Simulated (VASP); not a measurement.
# Gap of GaS, level by level, part 2 of 4

Aim: compute the gap of GaS from the cheapest level upwards and hold each value against experiment. LASPH is on for some levels and off for others; the table marks which. The start is a cell from a database of measured crystal structures.

VASP 6.6.1, plane waves and PAW; the level of theory is named at each step.

Still holding for the runs below: Spin-orbit coupling is off here; it would split degenerate levels.

So far, least gap on mesh and path (eV): step 2 (bands, level LDA, k 5×5×1) 1.43.

## 3. Bands with PBEsol, k 5×5×1

This step: PBEsol; plane waves and PAW (Ga_d, S) (VASP 6.6.1).

PBEsol restores the gradient expansion of exchange and is tuned for the cells of solids.

The input, INCAR:

```
SYSTEM = GaS
PREC = Accurate
ENCUT = 400
EDIFF = 1E-06
NELM = 100
ISMEAR = 0
SIGMA = 0.02
LREAL = .FALSE.
ALGO = Normal
GGA = PS
NBANDS = 59
LORBIT = 11
LWAVE = .FALSE.
LCHARG = .FALSE.
KPAR = 2
NCORE = 4
```

The input, POSCAR:

```
GaS
1.0
    3.5850000000      0.0000000000      0.0000000000
   -1.7925000000      3.1047010726      0.0000000000
    0.0000000000      0.0000000000     15.5000000000
Ga S
4 4
Direct
    0.3333333333      0.6666666667      0.1700000000
    0.6666666667      0.3333333333      0.6700000000
    0.3333333333      0.6666666667      0.3300000000
    0.6666666667      0.3333333333      0.8300000000
    0.3333333333      0.6666666667      0.6000000000
    0.6666666667      0.3333333333      0.1000000000
    0.3333333333      0.6666666667      0.9000000000
    0.6666666667      0.3333333333      0.4000000000
```

The input, KPOINTS:

```
Automatic mesh
0
Gamma
5 5 1
0 0 0
```

The input, KPOINTS_OPT:

```
Line mode
12
Line-mode
Reciprocal
  0.00000000   0.00000000   0.00000000 GAMMA
  0.50000000   0.00000000   0.00000000 M

  0.50000000   0.00000000   0.00000000 M
  0.33333333   0.33333333   0.00000000 K

  0.33333333   0.33333333   0.00000000 K
  0.00000000   0.00000000   0.00000000 GAMMA

  0.00000000   0.00000000   0.00000000 GAMMA
  0.00000000   0.00000000   0.50000000 A

  0.00000000   0.00000000   0.50000000 A
  0.50000000   0.00000000   0.50000000 L

  0.50000000   0.00000000   0.50000000 L
  0.33333333   0.33333333   0.50000000 H

  0.33333333   0.33333333   0.50000000 H
  0.00000000   0.00000000   0.50000000 A

  0.50000000   0.00000000   0.50000000 L
  0.50000000   0.00000000   0.00000000 M

  0.33333333   0.33333333   0.00000000 K
  0.33333333   0.33333333   0.50000000 H
```

PAW data sets: Ga_d and S (PBE family, release 64).

Run with:

```bash
mpirun -np 8 vasp_std
```

Numbers of over 12 decimals in the logs are rounded to 6 here.

The log of the run:

```text
[banner, memory and clock lines left out]
running    8 mpi-ranks, on    1 nodes
 distrk:  each k-point on    4 cores,    2 groups
 distr:  one band on    4 cores,    1 groups

 POSCAR found type information on POSCAR GaS
 POSCAR found :  2 types and       8 ions
 [... a notice as in an earlier step ...]

 LDA part: xc-table for (Slater+PW92), standard interpolation
 POSCAR, INCAR and KPOINTS ok, starting setup
 FFT: planning ... GRIDC
 FFT: planning ... GRID_SOFT
 FFT: planning ... GRID
 WAVECAR not read
 entering main loop
       N       E                     dE             d eps       ncg     rms          rms(c)
DAV:   1     0.677925238634E+03    0.67793E+03   -0.27499E+04   657   0.163E+03
DAV:   2     0.879450293796E+02   -0.58998E+03   -0.54017E+03   630   0.475E+02
DAV:   3    -0.285720498379E+02   -0.11652E+03   -0.11175E+03   716   0.150E+02
DAV:   4    -0.366514228095E+02   -0.80794E+01   -0.79804E+01   716   0.414E+01
DAV:   5    -0.370346771773E+02   -0.38325E+00   -0.38274E+00   844   0.862E+00    0.126E+01
DAV:   6    -0.361867058080E+02    0.84797E+00   -0.10316E+00   929   0.155E+01    0.836E+00
DAV:   7    -0.360916162738E+02    0.95090E-01   -0.82925E-01   748   0.452E+00    0.111E+00
DAV:   8    -0.360826496524E+02    0.89666E-02   -0.17061E-01   758   0.337E+00    0.114E+00
DAV:   9    -0.360838385569E+02   -0.11889E-02   -0.21036E-02   764   0.836E-01    0.319E-01
DAV:  10    -0.360834441290E+02    0.39443E-03   -0.26071E-03   825   0.276E-01    0.156E-01
DAV:  11    -0.360835799140E+02   -0.13579E-03   -0.55115E-04   676   0.956E-02    0.263E-02
DAV:  12    -0.360835977792E+02   -0.17865E-04   -0.71819E-05   793   0.419E-02    0.345E-02
DAV:  13    -0.360836056360E+02   -0.78568E-05   -0.16147E-05   684   0.339E-02    0.767E-03
DAV:  14    -0.360836057523E+02   -0.11627E-06   -0.61320E-06   673   0.240E-02
   1 F= -.36083606E+02 E0= -.36083606E+02  d E =-.320925E-13
 Start KPOINTS_OPT (optional k-point list driver)
k-point batch [1-5\108]
       N       E                     dE             ncg
DAV:   1     0.119204542005E+04    0.30890E+03      689
DAV:   2    -0.176029104402E+04   -0.29523E+04      622
DAV:   3    -0.237009632007E+04   -0.60981E+03      756
DAV:   4    -0.241383510353E+04   -0.43739E+02      740
DAV:   5    -0.241541751817E+04   -0.15824E+01      844
DAV:   6    -0.241547915468E+04   -0.61637E-01      809
DAV:   7    -0.241548007721E+04   -0.92253E-03      868
DAV:   8    -0.241548009749E+04   -0.20279E-04      801
DAV:   9    -0.241548009768E+04   -0.19630E-06      516
[...]
k-point batch [106-108\108]
       N       E                     dE             ncg
DAV:   1     0.548755678401E+04   -0.69221E+04      413
DAV:   2     0.376622858009E+04   -0.17213E+04      362
DAV:   3     0.343080288317E+04   -0.33543E+03      420
DAV:   4     0.340872771689E+04   -0.22075E+02      449
DAV:   5     0.340768631228E+04   -0.10414E+01      484
DAV:   6     0.340763770862E+04   -0.48604E-01      508
DAV:   7     0.340763713686E+04   -0.57176E-03      500
DAV:   8     0.340763712454E+04   -0.12328E-04      489
DAV:   9     0.340763712443E+04   -0.10147E-06      300
```

It took 41 s on 8 MPI ranks of Intel Xeon 6975P-C (Granite Rapids), shared host; peak memory 1.3 GiB; 5.1 min of CPU time.

Parts of OUTCAR (step 3):

```text
 Found      5 irreducible k-points:

   NELECT =      76.0000    total number of electrons

 E-fermi :   3.9778

 k-point     1 :       0.0000    0.0000    0.0000
  band No.  band energies     occupation
    ...
     34       2.3597      2.00000
     35       2.3886      2.00000
     36       2.4540      2.00000
     37       2.4540      2.00000
     38       3.8812      2.00000
     39       5.4277      0.00000
     40       6.1494      0.00000
     41       6.6002      0.00000
     42       6.8109      0.00000
     43       8.4702      0.00000
    ...

 k-point     2 :       0.2000    0.0000    0.0000
  band No.  band energies     occupation
    ...
     34       1.8327      2.00000
     35       1.8380      2.00000
     36       1.9889      2.00000
     37       2.8242      2.00000
     38       3.5417      2.00000
     39       6.5787      0.00000
     40       6.6746      0.00000
     41       6.7963      0.00000
     42       6.9229      0.00000
     43       8.5635      0.00000
    ...

  Total       -0.8985729     -0.8985729     -1.4462484      0.0000000      0.0000000      0.0000000
  in kB       -8.3449405     -8.3449405    -13.4311387      0.0000000      0.0000000      0.0000000
  external PRESSURE =     -10.0403399 kB  Pullay stress =       0.0000000 kB

 POSITION                                       TOTAL-FORCE (eV/Angst)
 -----------------------------------------------------------------------------------
     -0.00000      2.06980      2.63500        -0.000000     -0.000000      0.223640
      1.79250      1.03490     10.38500        -0.000000      0.000000      0.223640
     -0.00000      2.06980      5.11500         0.000000     -0.000000     -0.223640
      1.79250      1.03490     12.86500        -0.000000      0.000000     -0.223640
     -0.00000      2.06980      9.30000        -0.000000      0.000000      0.129954
      1.79250      1.03490      1.55000         0.000000      0.000000      0.129954
     -0.00000      2.06980     13.95000        -0.000000     -0.000000     -0.129954
      1.79250      1.03490      6.20000         0.000000      0.000000     -0.129954
 -----------------------------------------------------------------------------------
    total drift:                               -0.000000      0.000000      0.000000

  FREE ENERGIE OF THE ION-ELECTRON SYSTEM (eV)
  ---------------------------------------------------
  free  energy   TOTEN  =       -36.0836057523 eV

  energy  without entropy=      -36.0836057523  energy(sigma->0) =      -36.08360575

 total charge
# of ion       s       p       d       tot
------------------------------------------
    1        0.874   0.767  10.016  11.657
    2        0.874   0.767  10.016  11.657
    3        0.874   0.767  10.016  11.657
    4        0.874   0.767  10.016  11.657
    5        1.342   2.357   0.000   3.699
    6        1.342   2.357   0.000   3.699
    7        1.342   2.357   0.000   3.699
    8        1.342   2.357   0.000   3.699
--------------------------------------------------
tot          8.863  12.497  40.063  61.423

[... 9 parts as in an earlier step ...]

[... 4 further parts left out ...]
```

The PAW data sets were made with PBE, which is usual practice but a small mismatch for other functionals.

Numbers from this step:

```
free energy (TOTEN)               : -36.08 eV
Fermi energy                      : 3.978 eV
pressure                          : -1.004 GPa
least gap on mesh and path        : 1.471 eV
least direct gap on mesh and path : 1.546 eV
conduction bottom at k            : 0.5, 0, 0
```

Electronic bands along the path, in eV, zero at the valence-band top; v1 is the highest filled band, c1 the lowest empty one:

```csv
point,v4,v3,v2,v1,c1,c2,c3,c4
Γ,-1.49,-1.43,-1.43,0.00,1.55,2.27,2.72,2.93
0.45 of the way,-2.15,-1.99,-1.03,-0.47,2.45,2.81,2.83,2.84
M,-2.60,-2.39,-2.23,-1.66,1.47,1.59,1.97,2.29
0.45 of the way,-2.74,-2.27,-2.19,-1.65,2.11,2.23,2.31,2.98
K,-2.39,-2.39,-1.97,-1.97,1.66,2.21,3.12,3.12
0.45 of the way,-2.89,-2.30,-0.98,-0.94,2.78,3.02,3.05,3.34
Γ,-1.49,-1.43,-1.43,0.00,1.55,2.27,2.72,2.93
0.45 of the way,-1.43,-1.43,-1.29,-0.21,1.69,2.22,2.74,2.90
A,-1.46,-1.46,-0.75,-0.75,2.01,2.01,2.81,2.81
0.55 of the way,-2.21,-2.21,-0.83,-0.83,2.26,2.26,2.68,2.68
L,-2.61,-2.61,-1.94,-1.94,1.68,1.68,1.96,1.96
0.45 of the way,-2.47,-2.47,-1.88,-1.88,2.17,2.17,2.61,2.61
H,-2.58,-2.58,-1.85,-1.85,1.90,1.90,3.00,3.00
0.45 of the way,-2.78,-2.78,-0.94,-0.94,2.92,2.92,3.19,3.19
A,-1.46,-1.46,-0.75,-0.75,2.01,2.01,2.81,2.81
jump to L,-2.61,-2.61,-1.94,-1.94,1.68,1.68,1.96,1.96
0.45 of the way,-2.62,-2.47,-2.13,-1.76,1.53,1.73,1.86,2.18
M,-2.60,-2.39,-2.23,-1.66,1.47,1.59,1.97,2.29
jump to K,-2.39,-2.39,-1.97,-1.97,1.66,2.21,3.12,3.12
0.55 of the way,-2.50,-2.50,-1.89,-1.89,1.74,2.09,3.05,3.05
H,-2.58,-2.58,-1.85,-1.85,1.90,1.90,3.00,3.00
```

Of the projections kept (Ga, S), the largest for each band there; the rest of the weight can lie on other orbitals:

```csv
point,v4,v3,v2,v1,c1,c2,c3,c4
Γ,S 0.66,S 0.83,S 0.83,S 0.74,Ga 0.53,S 0.52,Ga 0.71,Ga 0.72
M,S 0.75,S 0.83,Ga 0.57,Ga 0.54,Ga 0.56,Ga 0.73,Ga 0.57,Ga 0.66
K,S 0.85,S 0.85,Ga 0.66,Ga 0.66,Ga 0.63,Ga 0.53,Ga 0.67,Ga 0.67
Γ,S 0.66,S 0.83,S 0.83,S 0.74,Ga 0.53,S 0.52,Ga 0.71,Ga 0.72
A,S 0.83,S 0.83,S 0.68,S 0.68,S 0.52,S 0.52,Ga 0.71,Ga 0.71
L,S 0.81,S 0.81,Ga 0.56,Ga 0.56,Ga 0.60,Ga 0.60,Ga 0.67,Ga 0.67
```

Force by atom:

```csv
atom,x (eV/Å),y (eV/Å),z (eV/Å),size
Ga1,0.000,0.000,0.224,0.224
Ga2,0.000,0.000,0.224,0.224
Ga3,0.000,0.000,-0.224,0.224
Ga4,0.000,0.000,-0.224,0.224
S5,0.000,0.000,0.130,0.130
S6,0.000,0.000,0.130,0.130
S7,0.000,0.000,-0.130,0.130
S8,0.000,0.000,-0.130,0.130
```

The gap is 1.47 eV, indirect, from Γ to M. Against LDA that is +0.04 eV; the cost is about the same. The gap lies -1.11 eV from the measured 2.58 eV.

## 4. Bands with PBE, k 5×5×1

This step: PBE; plane waves and PAW (Ga_d, S) (VASP 6.6.1).

PBE, the usual starting point, adds the gradient of the density.

INCAR: that of step 3 with these lines changed.

```diff
@@ -9,3 +9,3 @@
 ALGO = Normal
-GGA = PS
+GGA = PE
 NBANDS = 59
```

POSCAR is that of step 3.

KPOINTS is that of step 3.

KPOINTS_OPT is that of step 3.

Run with:

```bash
mpirun -np 8 vasp_std
```

The log of the run:

```text
[banner, memory and clock lines left out]
running    8 mpi-ranks, on    1 nodes
[...]
LDA part: xc-table for (Slater+PW92), standard interpolation
 POSCAR, INCAR and KPOINTS ok, starting setup
[...]
entering main loop
       N       E                     dE             d eps       ncg     rms          rms(c)
DAV:   1     0.684905184024E+03    0.68491E+03   -0.27555E+04   665   0.163E+03
DAV:   2     0.908357785730E+02   -0.59407E+03   -0.54336E+03   630   0.478E+02
DAV:   3    -0.257793481061E+02   -0.11662E+03   -0.11275E+03   716   0.150E+02
DAV:   4    -0.337880440997E+02   -0.80087E+01   -0.79221E+01   740   0.414E+01
[...]
DAV:  12    -0.331229946115E+02   -0.45740E-04   -0.71653E-05   841   0.653E-02    0.216E-02
DAV:  13    -0.331230087336E+02   -0.14122E-04   -0.24266E-05   678   0.316E-02    0.162E-02
DAV:  14    -0.331230095752E+02   -0.84156E-06   -0.73878E-06   708   0.246E-02
   1 F= -.33123010E+02 E0= -.33123010E+02  d E =-.133921E-30
 Start KPOINTS_OPT (optional k-point list driver)
k-point batch [1-5\108]
       N       E                     dE             ncg
DAV:   1     0.123284406741E+04    0.34970E+03      689
DAV:   2    -0.172766199826E+04   -0.29605E+04      614
DAV:   3    -0.233934308477E+04   -0.61168E+03      748
DAV:   4    -0.238315866001E+04   -0.43816E+02      724
DAV:   5    -0.238503173390E+04   -0.18731E+01      868
DAV:   6    -0.238509645847E+04   -0.64725E-01      793
DAV:   7    -0.238509748236E+04   -0.10239E-02      884
DAV:   8    -0.238509749865E+04   -0.16290E-04      758
DAV:   9    -0.238509749886E+04   -0.21204E-06      580
[...]
k-point batch [106-108\108]
       N       E                     dE             ncg
DAV:   1     0.551624648624E+04   -0.68934E+04      413
DAV:   2     0.377581565005E+04   -0.17404E+04      386
DAV:   3     0.344875507298E+04   -0.32706E+03      412
DAV:   4     0.342776271466E+04   -0.20992E+02      492
DAV:   5     0.342703951060E+04   -0.72320E+00      452
DAV:   6     0.342700929021E+04   -0.30220E-01      524
DAV:   7     0.342700890996E+04   -0.38025E-03      460
DAV:   8     0.342700890133E+04   -0.86304E-05      524
DAV:   9     0.342700890125E+04   -0.79021E-07      276
```

Run time: 42 s. Hardware: 8 MPI ranks; peak memory 1.4 GiB; 5.3 min of CPU time.

Parts of OUTCAR (step 4):

```text
  Total        2.5963863      2.5963863      1.5378771      0.0000000      0.0000000      0.0000000
  in kB       24.1123332     24.1123332     14.2820834      0.0000000      0.0000000      0.0000000
  external PRESSURE =      20.8355833 kB  Pullay stress =       0.0000000 kB

 POSITION                                       TOTAL-FORCE (eV/Angst)
 -----------------------------------------------------------------------------------
     -0.00000      2.06980      2.63500        -0.000000     -0.000000      0.245930
      1.79250      1.03490     10.38500        -0.000000      0.000000      0.245930
     -0.00000      2.06980      5.11500         0.000000     -0.000000     -0.245930
      1.79250      1.03490     12.86500         0.000000      0.000000     -0.245930
     -0.00000      2.06980      9.30000         0.000000      0.000000     -0.025680
      1.79250      1.03490      1.55000        -0.000000      0.000000     -0.025680
     -0.00000      2.06980     13.95000        -0.000000     -0.000000      0.025680
      1.79250      1.03490      6.20000         0.000000      0.000000      0.025680
 -----------------------------------------------------------------------------------
    total drift:                               -0.000000      0.000000      0.000000

  FREE ENERGIE OF THE ION-ELECTRON SYSTEM (eV)
  ---------------------------------------------------
  free  energy   TOTEN  =       -33.1230095752 eV

  energy  without entropy=      -33.1230095752  energy(sigma->0) =      -33.12300958

[... 2 parts as in an earlier step ...]

[... 1 further part left out ...]
[key lines of the parts left out:]
E-fermi :   4.1247
```

At this level the cell is under a pressure of 2.1 GPa, so at these settings it is away from equilibrium.

Electronic bands along the path, in eV, zero at the valence-band top; v1 is the highest filled band, c1 the lowest empty one:

```csv
point,v4,v3,v2,v1,c1,c2,c3,c4
Γ,-1.45,-1.42,-1.42,0.00,1.65,2.35,2.83,3.04
0.45 of the way,-2.14,-1.98,-1.01,-0.47,2.55,2.86,2.90,2.93
M,-2.58,-2.38,-2.19,-1.63,1.58,1.68,2.07,2.36
0.45 of the way,-2.72,-2.26,-2.15,-1.63,2.20,2.32,2.38,3.02
K,-2.38,-2.38,-1.95,-1.95,1.77,2.30,3.16,3.16
0.45 of the way,-2.86,-2.29,-0.97,-0.93,2.87,3.06,3.12,3.37
Γ,-1.45,-1.42,-1.42,0.00,1.65,2.35,2.83,3.04
0.45 of the way,-1.43,-1.43,-1.25,-0.20,1.78,2.29,2.85,3.01
A,-1.45,-1.45,-0.72,-0.72,2.09,2.09,2.92,2.92
0.55 of the way,-2.20,-2.20,-0.82,-0.82,2.36,2.36,2.75,2.75
L,-2.59,-2.59,-1.91,-1.91,1.78,1.78,2.04,2.04
0.45 of the way,-2.45,-2.45,-1.85,-1.85,2.25,2.25,2.67,2.67
H,-2.55,-2.55,-1.83,-1.83,2.00,2.00,3.06,3.06
0.45 of the way,-2.75,-2.75,-0.93,-0.93,2.99,2.99,3.23,3.23
A,-1.45,-1.45,-0.72,-0.72,2.09,2.09,2.92,2.92
jump to L,-2.59,-2.59,-1.91,-1.91,1.78,1.78,2.04,2.04
0.45 of the way,-2.60,-2.45,-2.09,-1.73,1.63,1.82,1.96,2.25
M,-2.58,-2.38,-2.19,-1.63,1.58,1.68,2.07,2.36
jump to K,-2.38,-2.38,-1.95,-1.95,1.77,2.30,3.16,3.16
0.55 of the way,-2.48,-2.48,-1.87,-1.87,1.84,2.18,3.10,3.10
H,-2.55,-2.55,-1.83,-1.83,2.00,2.00,3.06,3.06
```

Of the projections kept (Ga, S), the largest for each band there; the rest of the weight can lie on other orbitals:

```csv
point,v4,v3,v2,v1,c1,c2,c3,c4
Γ,S 0.66,S 0.83,S 0.83,S 0.74,Ga 0.54,S 0.51,Ga 0.71,Ga 0.72
M,S 0.76,S 0.83,Ga 0.57,Ga 0.53,Ga 0.57,Ga 0.73,Ga 0.58,Ga 0.66
K,S 0.85,S 0.85,Ga 0.66,Ga 0.66,Ga 0.63,Ga 0.53,Ga 0.66,Ga 0.66
Γ,S 0.66,S 0.83,S 0.83,S 0.74,Ga 0.54,S 0.51,Ga 0.71,Ga 0.72
A,S 0.83,S 0.83,S 0.68,S 0.68,S 0.51,S 0.51,Ga 0.72,Ga 0.72
L,S 0.81,S 0.81,Ga 0.55,Ga 0.55,Ga 0.60,Ga 0.60,Ga 0.67,Ga 0.67
```

The gap is 1.58 eV, indirect, from Γ to M. Against LDA that is +0.15 eV; the cost is about the same. The gap lies -1.00 eV from the measured 2.58 eV.

(Continued in part 3 of 4.)

[Lines on the potential files, build, host, timing and source positions are cut from VASP's logs without a mark.]

[Logs are printed without paths, hosts, clocks, repeated set-up lines and the standing remarks that a program may print on its own settings, such as how far it seeks lower states.]

[Hosts, paths, dates, database ids (printed as entryN), source tags and the programs' standing remarks are cut or masked in the printed files.]

[A measured line is paired with the nearest computed mode of its activity, which favours agreement.]

[In band tables of VASP the shares of atoms and orbitals are scaled to a sum of 1 inside the atoms' spheres.]
